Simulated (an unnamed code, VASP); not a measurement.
# Pt3PbC: VASP beside the unnamed code, part 3 of 3

Wanted: the spread between two codes on one cell, functional and k mesh. The cell is taken from a series of runs on this material, whose earlier steps may have relaxed, scaled, displaced or heated it; both programs get it as it stands.

VASP 6.6.1 and the unnamed code.

So far: The starting structure; VASP: zone-centre phonons, PBEsol.

## Step 3: unnamed code: zone-centre phonons, PBEsol

Level of this step: the unnamed code beside VASP: Kohn-Sham DFT, plane waves, PBEsol (unnamed code).

The unnamed code runs on its PAW soft_1 files.

The same cell, functional, mesh and smearing now go to the unnamed code, which takes its cutoff from its data sets.

Input file input.yaml:

```yaml
crystal:
  lattice:
    - [4.2811329647, 0.0, 0.0]
    - [0.0, 4.2811329647, 0.0]
    - [0.0, 0.0, 4.2811329647]
  atoms:
    - { symbol: Pt, position: [0.0, 0.5, 0.5] }
    - { symbol: Pt, position: [0.5, 0.5, 0.0] }
    - { symbol: Pt, position: [0.5, 0.0, 0.5] }
    - { symbol: Pb, position: [0.0, 0.0, 0.0] }
    - { symbol: C, position: [0.5, 0.5, 0.5] }
kpoints:
  mp_grid: { grid: [8, 8, 8] }
hamiltonian:
  xc: pbesol
  pseudopotentials: { kind: paw, paw: { folder: soft_1 }, xc_functional: pbe }
scf:
  occupations: { method: methfessel_paxton, width: 0.2 }
output:
  eigenvalues: true
phonons:
  method: dfpt
  qmesh: [4, 4, 4]
  temperatures: { t_max: 1000, t_step: 50 }
  qpath:
    path:
      - [[0.0, 0.0, 0.0], [0.0, 0.5, 0.0], [0.5, 0.5, 0.0], [0.0, 0.0, 0.0], [0.5, 0.5, 0.5], [0.0, 0.5, 0.0]]
      - [[0.5, 0.5, 0.5], [0.5, 0.5, 0.0]]
    npoints: 10
```

Started as:

```console
$ dft run input.yaml --threads 4 --pin off --max-ram 10240MiB --backend cpu --events-out ev --progress --plain --runs-dir out
```

Numbers of over 12 decimals in the logs are rounded to 6 here.

Log:

```text
Engine: dft, aarch64-unknown-linux-gnu
Pseudopotentials: kind: paw
Pseudopotential: Pt, paw, valence charge 18, recommended cutoff 420 eV (normal), soft_1/Pt.paw
Pseudopotential: Pb, paw, valence charge 14, recommended cutoff 420 eV (normal), soft_1/Pb.paw
Pseudopotential: C, paw, valence charge 4, recommended cutoff 420 eV (normal), soft_1/C.paw
Functional definition: PBEsol
  exchange = pbesol_x
  correlation = pbesol_c
Crystal: 5 atoms, lattice volume = 78.465 Å³
Basis set: ecut = 420 eV, 1551 PW (Γ), exchange–correlation on 60×60×60 points (8 copies of the dense FFT grid, shifted against one another)
Bands: 44, of which v1, the nominal top of the filled ones, is band 36 counted from 1 (35 counted from 0)
Symmetry: 48 space group operations
k-points: 35 of 512
Non-local potential: Pt, projectors of the file, l = 0: 3, l = 1: 2, l = 2: 2, l = 3: 1
Non-local potential: Pb, projectors of the file, l = 0: 2, l = 1: 2, l = 2: 2, l = 3: 1
Non-local potential: C, projectors of the file, l = 0: 2, l = 1: 2, l = 2: 1
PAW form: soft (Blöchl's): semilocal exchange-correlation on the pseudo side does not see the compensation charge
PAW frozen core: Pt, regenerated for the run's functional, and the local potential with it (the file was generated under x = pbe(κ = 0.804, μ = 0.219515), c = pbe(β = 0.066725))
PAW frozen core: Pb, regenerated for the run's functional, and the local potential with it (the file was generated under x = pbe(κ = 0.804, μ = 0.219515), c = pbe(β = 0.066725))
PAW frozen core: C, regenerated for the run's functional, and the local potential with it (the file was generated under x = pbe(κ = 0.804, μ = 0.219515), c = pbe(β = 0.066725))
PAW one-centre angular grid: Pt, 590 points (default); XC on 64 Gauss nodes
PAW one-centre angular grid: Pb, 590 points (default); XC on 64 Gauss nodes
PAW one-centre angular grid: C, 110 points (default); XC on 64 Gauss nodes
Initial density: superposition of atomic densities (chi_scale 0.1, normalization cell, long waves kept (reshape's long-wave potential 0.00 eV rms))
Initial wavefunctions: pseudopotential atomic-orbital guess
Functional: x = pbesol(κ = 0.804, μ = 0.123457), c = pbesol(β = 0.046)
SCF iter   1: F=—  HF=-49159.534338 eV  |F-HF|=—  |Δ(HF+E_count)|=         —  Δρ=8.06e-2  dr2=5.84e0  ethr=3.10e-3  ⟨swp⟩=6.5  Hψ=5654  notcnv=0
preconditioner: auto → Kerker (q_TF=auto, 2.689 Å⁻¹)  [metal: Δε(μ)=0.031 eV  Ē_g=10.981 eV  σ=0.200 eV  W_gap=0.13  n_scr=26 (ndim 8)  ℏωp=29.0 eV  f_vac=0.000  D(μ)=5.73/eV (n_scr^D=80)]
SCF iter   2: F=—  HF=-49158.456329 eV  |F-HF|=—  |Δ(HF+E_count)|=    1.08e0  S|Δr|=    0.00e0  Δρ=4.10e-2  dr2=1.59e0  ethr=3.10e-3  ⟨swp⟩=2.8  Hψ=2590  notcnv=0  defer=70
SCF iter   3: F=—  HF=-49158.077056 eV  |F-HF|=—  |Δ(HF+E_count)|=   3.79e-1  S|Δr|=    0.00e0  Δρ=5.49e-3  dr2=2.34e-2  ethr=2.21e-3  ⟨swp⟩=2.0  Hψ=2289  notcnv=0  defer=70
SCF iter   4: F=—  HF=-49158.073133 eV  |F-HF|=—  |Δ(HF+E_count)|=   3.92e-3  S|Δr|=    0.00e0  Δρ=9.26e-4  dr2=1.03e-3  ethr=3.25e-5  ⟨swp⟩=1.1  Hψ=1826  notcnv=0  defer=70
SCF iter   5: F=—  HF=-49158.072899 eV  |F-HF|=—  |Δ(HF+E_count)|=   2.35e-4  S|Δr|=    0.00e0  Δρ=2.56e-4  dr2=9.69e-5  ethr=1.43e-6  ⟨swp⟩=2.1  Hψ=2157  notcnv=0  defer=70
SCF iter   6: F=—  HF=-49158.072867 eV  |F-HF|=—  |Δ(HF+E_count)|=   3.14e-5  S|Δr|=    0.00e0  Δρ=6.88e-5  dr2=5.42e-6  ethr=1.35e-7  ⟨swp⟩=2.1  Hψ=2056  notcnv=0  defer=70
SCF iter   7: F=—  HF=-49158.072872 eV  |F-HF|=—  |Δ(HF+E_count)|=   4.64e-6  S|Δr|=    0.00e0  Δρ=1.67e-5  dr2=3.09e-7  ethr=7.53e-9  ⟨swp⟩=2.2  Hψ=2206  notcnv=0  defer=70
SCF iter   8: F=—  HF=-49158.072872 eV  |F-HF|=—  |Δ(HF+E_count)|=   7.99e-8  S|Δr|=    0.00e0  Δρ=3.50e-6  dr2=6.15e-9  ethr=4.29e-10  ⟨swp⟩=2.0  Hψ=2298  notcnv=0  defer=70
SCF iter   9: F=—  HF=-49158.072872 eV  |F-HF|=—  |Δ(HF+E_count)|=  3.06e-10  S|Δr|=    0.00e0  Δρ=7.84e-7  dr2=3.55e-10  ethr=8.54e-12  ⟨swp⟩=2.0  Hψ=2291  notcnv=0  defer=70
SCF iter  10: F=-49158.072872 eV  HF=-49158.072872 eV  |F-HF|=7.28e-12  |Δ(HF+E_count)|=  7.28e-12  S|Δr|=    0.00e0  Δρ=1.08e-7  dr2=6.37e-12  ethr=1.00e-12  ⟨swp⟩=11.1  Hψ=8682  notcnv=0
SCF 1 converged in 10 iterations: F = -49158.072872 eV  dr2 = 6.37e-12
  greatest PAW one-centre occupation: 1.000 electrons in one spin orbital (limit 2), on the Pt atom at site 2 (counted from 0), in its partial waves of l = 0
Initial density: read from a saved state, or passed on in memory by an earlier SCF of this step, an earlier step, the calling program or the single point that the run made first
iter 1 solved again at ethr=8.01e-8 eV; its pass at ethr=3.10e-3 eV (dr2=5.77e-5 eV) is discarded
SCF iter   1: F=—  HF=-49158.072862 eV  |F-HF|=—  |Δ(HF+E_count)|=         —  Δρ=4.64e-7  dr2=2.29e-10  ethr=8.01e-8  ⟨swp⟩=3.9  Hψ=9680  notcnv=0
[...]
NSCF: frozen V_eff on 35 k-points
WARN: eigensolver did not converge (k=27): 1 band(s) unlocked after 20 sweeps at ethr=1.93e-12 eV (storage-precision floor; scheduled 1.00e-12 eV) (lowest unlocked band 43, counted from 0; max residual 3.91e-6 eV among the unlocked bands, 3.91e-6 eV over every band; other slots of this pass that fall short are told together in one closing line; warning suppressed until the next SCF loop or pass starts)
NSCF: frozen V_eff on 125 k-points
[...]
NSCF: frozen V_eff on 250 k-points
DFPT response loops at q = (-0.5, -0.5, -0.5) (fractional): mixed as the last ones told, above
SCF converged after 10 iterations
Stability not checked: this state was not tested for a lower state beside it, because cold or Methfessel-Paxton smearing, or corrected tetrahedra, fill the levels in a way that the test cannot read (fill_not_monotonic; see scf.lower_state_search)
Free energy (F): -49158.072872 eV
Harris-Foulkes:  -49158.072872 eV  (|F-HF|=7.28e-12)
Internal energy: -49158.071456 eV  (E = F + TS)
E sigma→0 (E₀):  -49158.072518 eV
Entropy (-TS):   -0.001415 eV (-0.283 meV/atom)
Fermi energy:    18.472221 eV
Step filling:    the computed levels leave a gap of 0.0408 eV = 0.2 smearing widths at the electron count; against every level under it full and every level over it empty, smearing changes F+E_penalty+E_count by +1.013 meV and its σ→0 estimate by +1.367 meV
--- Per-component energies (eV) ---
  E_band       = -521.006850
  E_kinetic    = 2174.149849
  E_local      = -6018.687769  (includes V_loc(G=0)·N_el)
  E_nonlocal   = 954.770167
  E_hartree    = 2308.400302
  E_xc         = -944.163489
  E_vxc        = -1008.869572  (∫ρ·V_xc dr)
  E_paw        = -38377.413415  (= ΣΔE_a)
  E_vpaw       = -1239.173340  (= ΣTr[D̂ρ^β])
  E_aug_tail   = 0.003282  (compensation charges beyond the density's cutoff)
  E_ewald      = -9256.074747
  E_core_change = 0.944364  (= ΣΔE_core)
  E_smearing   = -0.001415  (= −TS)
  E_closure    = -0.000000  (closes the sum)
  Σ components = -49158.072872   (vs F -49158.072872, Δ=0.00e0)
--- Band table (eV; the first three rows and the last of 35) ---
  k-point 0: bands = [... 32 lower, 17.9249, 17.9249, 17.9249, 17.9369, 18.8545, 19.7208, 19.7208, 19.7208, ... 4 higher]
  k-point 1: bands = [... 32 lower, 17.8185, 17.9252, 18.0139, 18.0139, 18.3375, 20.0178, 20.0178, 20.5436, ... 4 higher]
  k-point 2: bands = [... 32 lower, 17.4769, 17.9259, 18.2393, 18.2393, 18.3465, 20.7651, 20.7651, 21.1015, ... 4 higher]
  k-point 34: bands = [... 32 lower, 16.7808, 17.7595, 17.7595, 17.7595, 17.9209, 19.7407, 19.7407, 19.7407, ... 4 higher]
--- Phonons (Γ-DFPT): 4 representative perturbations + reference (Σ response iterations 14) ---
  ASR residual: 9.721e-5 → 0.000e0 eV/Å²; symmetrization residual: 3.984e-6 eV/Å²
  ASR residual per site (eV/Å²): 9.72e-5 9.72e-5 9.72e-5 3.84e-5 1.19e-5
  Γ frequencies (cm⁻¹): -122.01 -122.01 -122.01 0.00 0.00 0.00 44.28 44.28 44.28 87.16 87.16 87.16 225.05 225.05 225.05
--- Phonons (arbitrary-q DFPT): 10 irreducible q on the 4×4×4 mesh ---
  q = [0.0000, 0.0000, 0.0000] (star 1, of the zone-centre solve; hermiticity 1.13e-6, symmetrization 1.17e-11): -122.01 -122.01 -122.01 -0.00 -0.00 0.00 44.28 44.28 44.28 87.16 87.16 87.16 225.05 225.05 225.05
  q = [0.0000, 0.0000, 0.2500] (star 6, 9 solved perturbations in 1560 linear systems a pass and spin channel, the states on 200 of 512 k-point pairs; hermiticity 1.10e-6, symmetrization 2.17e-12): -126.10 -126.10 -36.82 -36.82 -31.94 -31.03 36.79 36.79 77.78 86.31 86.31 93.54 218.52 218.52 419.00
  q = [0.0000, 0.0000, -0.5000] (star 3, 9 solved perturbations in 975 linear systems a pass and spin channel, the states on 125 of 512 k-point pairs; hermiticity 6.05e-7, symmetrization 2.44e-12): -93.01 -93.01 -77.15 -77.15 -46.60 21.03 46.15 46.15 84.73 85.30 85.30 104.04 212.82 212.82 519.98
  q = [0.0000, 0.2500, 0.2500] (star 12, 9 solved perturbations in 2460 linear systems a pass and spin channel, the states on 320 of 512 k-point pairs; hermiticity 1.11e-6, symmetrization 5.46e-13): -118.49 -70.88 -52.34 -31.69 -25.83 -20.98 18.12 51.84 84.89 85.31 95.24 101.83 215.05 406.59 422.85
  q = [0.0000, 0.2500, -0.5000] (star 12, 15 solved perturbations on 200 of 512 k-point pairs; hermiticity 6.53e-7, symmetrization 1.23e-13): -95.14 -89.36 -70.48 -58.34 -43.35 21.12 21.89 52.27 84.19 90.54 95.03 116.15 208.95 413.47 520.51
  q = [0.0000, -0.5000, -0.5000] (star 3, 9 solved perturbations in 975 linear systems a pass and spin channel, the states on 125 of 512 k-point pairs; hermiticity 8.13e-7, symmetrization 6.86e-13): -100.57 -64.58 -63.36 -63.36 -62.04 -62.04 44.16 64.18 82.39 97.27 97.27 122.62 190.05 522.52 522.52
  q = [0.2500, 0.2500, 0.2500] (star 8, 4 solved perturbations in 1376 linear systems a pass and spin channel, the states on 512 of 512 k-point pairs; hermiticity 5.58e-7, symmetrization 2.38e-12): -65.76 -65.76 -64.44 -39.06 28.38 28.38 52.78 52.78 83.78 92.95 92.95 118.24 397.94 421.75 421.75
  q = [0.2500, 0.2500, -0.5000] (star 12, 9 solved perturbations in 2460 linear systems a pass and spin channel, the states on 320 of 512 k-point pairs; hermiticity 3.81e-7, symmetrization 1.64e-12): -72.77 -64.25 -56.77 -26.04 -22.72 19.03 48.15 53.83 92.38 94.05 94.17 133.32 407.91 421.83 520.51
  q = [0.2500, -0.5000, -0.5000] (star 6, 9 solved perturbations in 1560 linear systems a pass and spin channel, the states on 200 of 512 k-point pairs; hermiticity 4.97e-7, symmetrization 3.44e-13): -68.63 -63.16 -63.16 -19.97 -19.97 40.36 48.94 58.30 93.67 98.08 98.08 145.82 413.68 527.09 527.09
  q = [-0.5000, -0.5000, -0.5000] (star 1, 4 solved perturbations in 350 linear systems a pass and spin channel, the states on 125 of 512 k-point pairs; hermiticity 8.86e-7, symmetrization 1.37e-12): -68.78 -68.78 -68.78 22.18 22.18 56.42 56.42 56.42 99.48 99.48 99.48 158.08 539.49 539.49 539.49
  sum rule: each row above includes the acoustic sum rule's correction from the zone centre's row sums; it moved no ω² by more than (0.52 cm⁻¹)²
  mesh force constants: q→R imaginary residual 2.03e-18; ASR residual 9.721e-5 → 0.000e0 eV/Å²; symmetrization residual 6.217e-15 eV/Å²
  interpolated dispersion: 62 rows × 15 modes
  density of states and harmonic sums: on the 16×16×16 q-mesh, interpolated from the force constants of a 4×4×4 supercell (no non-analytic term)
  largest difference from the sums on the solved wave vectors: F 3.63e-2 eV, S 4.54e-5 and C_V 9.55e-6 eV/K
  zero-point energy: 0.103716 eV/cell   skipped modes (ω ≤ 0): 828, of them read as no rigid motion or as one in doubt: 825 (5.081e0 modes/cell left out, lowest -127.33 cm⁻¹)   left out of the sums: 3.39e-1 of the cell's modes: C_V's classical limit lies that fraction below 3 k_B per atom; for a crystal, a wire or a layer, F and S can be off by more, and a phonons.interpolated_qmesh denser along its periods is the remedy for the sampling
```

It took 21 min on 4 threads of Arm Neoverse V2, shared host; peak memory 3.7 GiB.

In the SCF lines HF is the Harris–Foulkes energy and dr2 the Hartree energy of the density residual, in eV; the loop may stop once dr2 is under the threshold and the program's other checks hold. Hψ counts applications of the Hamiltonian.

## Step 4: Comparison

Known differences besides the potentials themselves: VASP's run holds the zone centre alone; the data sets hold 72 valence electrons in the unnamed code (on its PAW soft_1 files) and 48 in VASP; the cutoff is 420 eV in the unnamed code and 600 eV in VASP; the unnamed code makes its cores anew for this functional, VASP keeps those of its PBE data sets. Total energies have different zeros and are not compared.

Both answers:

```
                                                   quantity  unnamed   VASP  difference
optical mode 1 to 3 (imaginary, printed as negative) (cm⁻¹)  -122.0  -115.2        -6.8
                                 optical mode 4 to 6 (cm⁻¹)    44.3    44.0        +0.3
                                 optical mode 7 to 9 (cm⁻¹)    87.2    88.3     -1.33 %
                               optical mode 10 to 12 (cm⁻¹)   225.1   241.9     -6.97 %
```

Modes are paired by rising frequency, not by their patterns, so a pair may set unlike modes beside each other; they are those without the splitting of longitudinal modes.

## Step 5: What the set-up changes

Further runs change the set-up of one program: the unnamed code's method, potentials or start, or VASP's data sets, cutoff or form of LDA. The table gives the unnamed code less VASP for each quantity, since a change that brings one quantity closer may part another.

| run | optical mode 1 to 3 (imaginary, printed as negative) (cm⁻¹) | optical mode 4 to 6 (cm⁻¹) | optical mode 7 to 9 (%) | optical mode 10 to 12 (%) |
| --- | --- | --- | --- | --- |
| as above | -6.8 | 0.30 | -1.3 | -7.0 |
| VASP with the data sets Pt_sv_GW, Pb_d and C | 0.34 | 0.21 | -0.41 | -0.77 |

## Step 6: Results

| Property | Result |
| --- | --- |
| r.m.s. difference of the optical zone-centre modes, each program's sorted by frequency (zone-centre phonons, PBEsol) | 9.1 cm⁻¹ |
| difference in optical mode 10 to 12 (zone-centre phonons, PBEsol) | -7.0 % |

What this shows: The r.m.s. difference of the optical zone-centre modes, each program's sorted by frequency is 9.1 cm⁻¹ (zone-centre phonons, PBEsol). The data sets hold unlike numbers of valence electrons (72 in the unnamed code and 48 in VASP), so part of the differences may come from the potentials. Among the rows given in per cent, the largest difference of the zone-centre phonons, PBEsol pair is in optical mode 10 to 12, -7.0 %. Zone-centre phonons, PBEsol, VASP with the data sets Pt_sv_GW, Pb_d and C: the difference in optical mode 1 to 3 (imaginary, printed as negative) goes from -6.8 to 0.34 cm⁻¹; the difference in optical mode 4 to 6 goes from 0.30 to 0.21 cm⁻¹; the difference in optical mode 7 to 9 goes from -1.3 to -0.41 %; the difference in optical mode 10 to 12 goes from -7.0 to -0.77 %. Such differences can come from data sets, numerical settings and the points named under the comparisons, not from the functional's error against experiment.

[Lines on the potential files, build, host, timing and source positions are cut from VASP's logs without a mark.]

[Logs are printed without paths, hosts, clocks, repeated set-up lines and the standing remarks that a program may print on its own settings, such as how far it seeks lower states.]

[Hosts, paths, dates, database ids (printed as entryN), source tags and the programs' standing remarks are cut or masked in the printed files.]

[VASP runs that did not converge can be left out without a line of their own.]
